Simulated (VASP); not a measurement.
# KHgF3 (Cmmm) in VASP: relaxation of shape and atoms at fixed volume with PBEsol

Aim: the relaxation of shape and atoms at fixed volume of KHgF3 with PBEsol.

Everything below comes from runs of VASP 6.6.1. Logs are shortened: lines on timing, memory, paths and dates and some standing lists are left out, and cuts for length are marked.

## 1. The cell of the first run

It takes space group Cmmm (No. 65, orthorhombic). Conventional cell: a = 6.501 Å, b = 6.521 Å, c = 4.604 Å, α = 90.00°, β = 90.00°, γ = 90.00°. K (site symmetry mmm) has 12 F at 3.25 to 3.26 Å and 8 Hg at 3.98 to 3.99 Å within 4.3 Å. Hg (site symmetry mmm) has 6 F at 2.30 Å within 3.0 Å. F (site symmetry mmm) has 2 Hg at 2.30 Å within 3.0 Å. Within 3.0 Å of F (site symmetry 2/m) lie 2 Hg at 2.30 Å.

## 2. Relaxation of shape and atoms at fixed volume, PBEsol (19.52 Å³/atom)

Input file INCAR:

```
ALGO     = Normal         # electronic algorithm
EDIFF    = 1E-6           # SCF threshold, eV
EDIFFG   = -0.01          # ionic threshold
ENCUT    = 600            # plane-wave cutoff, eV
GGA      = PS             # functional
IBRION   = 2              # ionic algorithm
ISIF     = 4              # what is computed and relaxed
ISMEAR   = 0              # smearing method
LASPH    = T              # aspherical terms in the spheres
LCHARG   = F              # write CHGCAR
LREAL    = F              # projectors in reciprocal space
LWAVE    = F              # write WAVECAR
NELM     = 60             # most SCF steps
NSW      = 50             # ionic steps
PREC     = Accurate       # precision mode
SIGMA    = 0.02           # smearing width, eV
```

Input file KPOINTS:

```
k-points
0
Gamma
  8 8 8
```

Input file POSCAR:

```
KHgF3
1.0
    3.2506789305     -3.2603703910      0.0000000000
    3.2506789305      3.2603703910      0.0000000000
    0.0000000000      0.0000000000      4.6036102252
K Hg F
1 1 3
Direct
    0.0000000000      0.0000000000      0.5000000000
    0.5000000000      0.5000000000      0.0000000000
    0.5000000000      0.5000000000      0.5000000000
    0.5000000000      0.0000000000      0.0000000000
    0.0000000000      0.5000000000      0.0000000000
```

Potentials or basis: VASP PAW PBE potentials, release 64 (K_sv, Hg, F).

On the command line:

```
$ cat potpaw_PBE.64/K_sv/POTCAR potpaw_PBE.64/Hg/POTCAR potpaw_PBE.64/F/POTCAR > POTCAR
$ mpirun -np 1 vasp_std > vasp.out
```

OUTCAR:

```text
EDIFF = 1E-6
   EDIFFG = -0.01
   ENCUT = 600
   GGA = PS
   IBRION = 2
   ISIF = 4
   ISMEAR = 0
   LASPH = T
   LREAL = F
   NELM = 60
   NSW = 50
   PREC = Accurate

 ion  position               nearest neighbor table
   1  0.000  0.000  0.500-
   2  0.500  0.500  0.000-   3 2.30   3 2.30   5 2.30   4 2.30   4 2.30   5 2.30
   3  0.500  0.500  0.500-   2 2.30   2 2.30
   4  0.500  0.000  0.000-   2 2.30   2 2.30
   5  0.000  0.500  0.000-   2 2.30   2 2.30

  LATTYP: Found a base centered orthorhombic cell.
 ALAT       =     6.5013578610
 B/A-ratio  =     1.0029813650
 C/A-ratio  =     0.7080998037

  Lattice vectors:

 A1 = (   3.2506789305,  -3.2603703910,   0.0000000000)
 A2 = (   3.2506789305,   3.2603703910,   0.0000000000)
 A3 = (   0.0000000000,   0.0000000000,   4.6036102252)

Analysis of symmetry for initial positions (statically):
=====================================================================
 Subroutine PRICEL returns:
 Original cell was already a primitive cell.

 Routine SETGRP: Setting up the symmetry group for a
 base centered orthorhombic supercell.

 Subroutine GETGRP returns: Found  8 space group operations
 (whereof  8 operations were pure point group operations)
 out of a pool of  8 trial point group operations.

The static configuration has the point symmetry D_2h.

Analysis of symmetry for dynamics (positions and initial velocities):
=====================================================================
 Subroutine PRICEL returns:
 Original cell was already a primitive cell.

 Routine SETGRP: Setting up the symmetry group for a
 base centered orthorhombic supercell.

 Subroutine GETGRP returns: Found  8 space group operations
 (whereof  8 operations were pure point group operations)
 out of a pool of  8 trial point group operations.

The dynamic configuration has the point symmetry D_2h.

 Subroutine INISYM returns: Found  8 space group operations
 (whereof  8 operations are pure point group operations),
 and found     1 'primitive' translations

----------------------------------------------------------------------------------------

                                     Primitive cell

  volume of cell :      97.5820

  direct lattice vectors                    reciprocal lattice vectors
     3.250678930 -3.260370391  0.000000000     0.153814022 -0.153356809  0.000000000
     3.250678930  3.260370391  0.000000000     0.153814022  0.153356809  0.000000000
     0.000000000  0.000000000  4.603610225     0.000000000  0.000000000  0.217220823

  length of vectors
[... 93 lines left out ...]
   NFREE  =      1    steps in history (QN), initial steepest desc. (CG)
   ISIF   =      4    stress and relaxation
   ISYM   =      2    0-nonsym 1-usesym 2-fastsym
   POTIM  = 0.5000    time-step for ionic-motion
   TEBEG  =    0.0;   TEEND  =   0.0 temperature during run
   PSTRESS=    0.0 pullay stress
   NELECT =      42.0000    total number of electrons
   NUPDOWN=      -1.0000    fix difference up-down
   EMIN   =  10.00;   EMAX   =-10.00  energy-range for DOS
   EFERMI =   0.00;   METHOD = LEGACY
   ISMEAR =     0;   SIGMA  =   0.02  broadening in eV -4-tet -1-fermi 0-gaus
   EFERMI_NEDOS =   21; number of points for ismear=-14 and -15
   IALGO  =     38    algorithm
   IMIX   =      4    mixing-type and parameters
     AMIX     =   0.40;   BMIX     =  1.00
     AMIX_MAG =   1.60;   BMIX_MAG =  1.00
  volume/ion in A,a.u.               =      19.52       131.70
  Fermi-wavevector in a.u.,A,eV,Ry     =   1.236046  2.335789 20.787123  1.527810
  Thomas-Fermi vector in A             =   2.370671
   LORBIT       =      0    0 simple, 1 ext, 2 COOP (PROOUT), +10 PAW based schemes
   GGA     = PS    functional components
   LHFCALC =     F    Hartree Fock is set to
   AEXX    =    0.0000 exact exchange contribution
   IVDW    =     0    specifies the selected vdW correction
   LEPSILON=     F    determine dielectric tensor
   LRPA    =     F    only Hartree local field effects (RPA)
 conjugate gradient relaxation of ions
 non-spin polarized calculation
 Gauss-broadening in eV      SIGMA  =   0.02
  energy-cutoff  :      600.00
  volume of cell :       97.58
 maximum number of plane-waves:      3294
 NGX is ok and might be reduce to    40
   NGX = 19   NGY = 19   NGZ = 19

 number of electron      42.0000004 magnetization

 Free energy of the ion-electron system (eV)
  ---------------------------------------------------
  ext. energy  EPLUGINS =         0.00000000
  ---------------------------------------------------
  free energy    TOTEN  =       -17.10176224 eV

  energy without entropy =      -17.10176224  energy(sigma->0) =      -17.10176224

 E-fermi :  -1.3260     XC(G=0):  -8.5955

 val. band max:       -1.4647812751   @ k =   0.5000   0.5000   0.5000
 cond. band min:      -1.0482172378   @ k =   0.0000   0.0000   0.0000
 fundamental gap:      0.4165640373
 Fermi energy:        -1.3260364215

 k-point     1 :       0.0000    0.0000    0.0000
  band No.  band energies     occupation
      1     -29.7477      2.00000
      2     -22.6170      2.00000
      3     -22.3917      2.00000
      4     -22.3910      2.00000
      5     -13.2613      2.00000
      6     -13.2611      2.00000
[... 661 lines left out ...]
     24       6.3807      0.00000
     25       6.5349      0.00000

 [... further k-points ...]

------------------------ aborting loop because EDIFF is reached ----------------------------------------

  FORCE on cell =-STRESS in cart. coord.  units (eV):
  Direction    XX          YY          ZZ          XY          YZ          ZX
  --------------------------------------------------------------------------------------
  -------------------------------------------------------------------------------------
  Total       -1.6081634     -1.6366824     -1.6197112      0.0000000      0.0000000      0.0000000
  in kB      -26.4040891    -26.8723361    -26.5936904      0.0000000      0.0000000      0.0000000
  external PRESSURE =     -26.6233719 kB  Pullay stress =       0.0000000 kB

 VOLUME and BASIS-vectors are now :
 -----------------------------------------------------------------------------
  energy-cutoff  :      600.00
  volume of cell :       97.58
      direct lattice vectors                 reciprocal lattice vectors
     3.250678930 -3.260370391  0.000000000     0.153814022 -0.153356809  0.000000000
     3.250678930  3.260370391  0.000000000     0.153814022  0.153356809  0.000000000
     0.000000000  0.000000000  4.603610225     0.000000000  0.000000000  0.217220823

 POSITION                                       TOTAL-FORCE (eV/Angst)
 -----------------------------------------------------------------------------------
      0.00000      0.00000      2.30181         0.000000     -0.000000      0.000000
      3.25068      0.00000      0.00000         0.000000      0.000000      0.000000
      3.25068      0.00000      2.30181        -0.000000      0.000000      0.000000
      1.62534     -1.63019      0.00000         0.000000     -0.000000      0.000000
      1.62534      1.63019      0.00000         0.000000     -0.000000      0.000000
 -----------------------------------------------------------------------------------
    total drift:                                0.000000      0.000000     -0.000000

  FREE ENERGIE OF THE ION-ELECTRON SYSTEM (eV)
  ---------------------------------------------------
  free  energy   TOTEN  =       -17.1017622381 eV

  energy  without entropy=      -17.1017622381  energy(sigma->0) =      -17.10176224

 reached required accuracy - stopping structural energy minimisation
```

CONTCAR:

```text
KHgF3
   1.00000000000000
     3.2506789304999999   -3.2603703909999999    0.0000000000000000
     3.2506789304999999    3.2603703909999999    0.0000000000000000
     0.0000000000000000    0.0000000000000000    4.6036102251999997
  K               Hg              F
     1     1     3
Direct
     0.0000000000000000    0.0000000000000000    0.5000000000000000
     0.5000000000000000    0.5000000000000000    0.0000000000000000
     0.5000000000000000    0.5000000000000000    0.5000000000000000
     0.5000000000000000    0.0000000000000000    0.0000000000000000
     0.0000000000000000    0.5000000000000000    0.0000000000000000

  0.00000000E+00  0.00000000E+00  0.00000000E+00
  0.00000000E+00  0.00000000E+00  0.00000000E+00
  0.00000000E+00  0.00000000E+00  0.00000000E+00
  0.00000000E+00  0.00000000E+00  0.00000000E+00
  0.00000000E+00  0.00000000E+00  0.00000000E+00
```

Wall time 2.7 min (1 thread of Intel Xeon 6975P-C (Granite Rapids), shared host); peak memory 0.46 GiB.

Results:

- Free energy: -17.1018 eV
- Pressure after relaxing: -2.7 GPa
- Band gap on the k mesh: 0.42 eV (least direct gap 2.63 eV)

Final structure:
```
CELL_PARAMETERS angstrom
3.25068 -3.26037 0.00000
3.25068 3.26037 0.00000
0.00000 0.00000 4.60361
ATOMIC_POSITIONS crystal
K 0.00000 0.00000 0.50000
Hg 0.50000 0.50000 0.00000
F 0.50000 0.50000 0.50000
F 0.50000 0.00000 0.00000
F 0.00000 0.50000 0.00000
```

Levels at points of the mesh, in eV from the valence-band top:
```
           k point  band 19  band 20  band 21  band 22  band 23  band 24
(0.00, 0.00, 0.00)    -2.22    -2.22    -2.21     0.42     6.50     7.61
(0.50, 0.00, 0.00)    -2.07    -1.87    -1.87     2.96     5.74     8.19
(0.50, 0.50, 0.00)    -1.90    -1.90     0.00     4.23     7.19     7.20
(0.00, 0.00, 0.50)    -2.07    -1.87    -1.87     2.96     5.75     8.19
(0.50, 0.00, 0.50)    -1.90    -1.90     0.00     4.23     7.20     7.20
(0.50, 0.50, 0.50)    -1.89     0.00     0.00     5.43     6.67     6.68
```

Caveat: the PAW data sets were made with another functional, which shifts forces and pressure a little; spin-orbit coupling is left out, which moves the levels of the heavy elements.
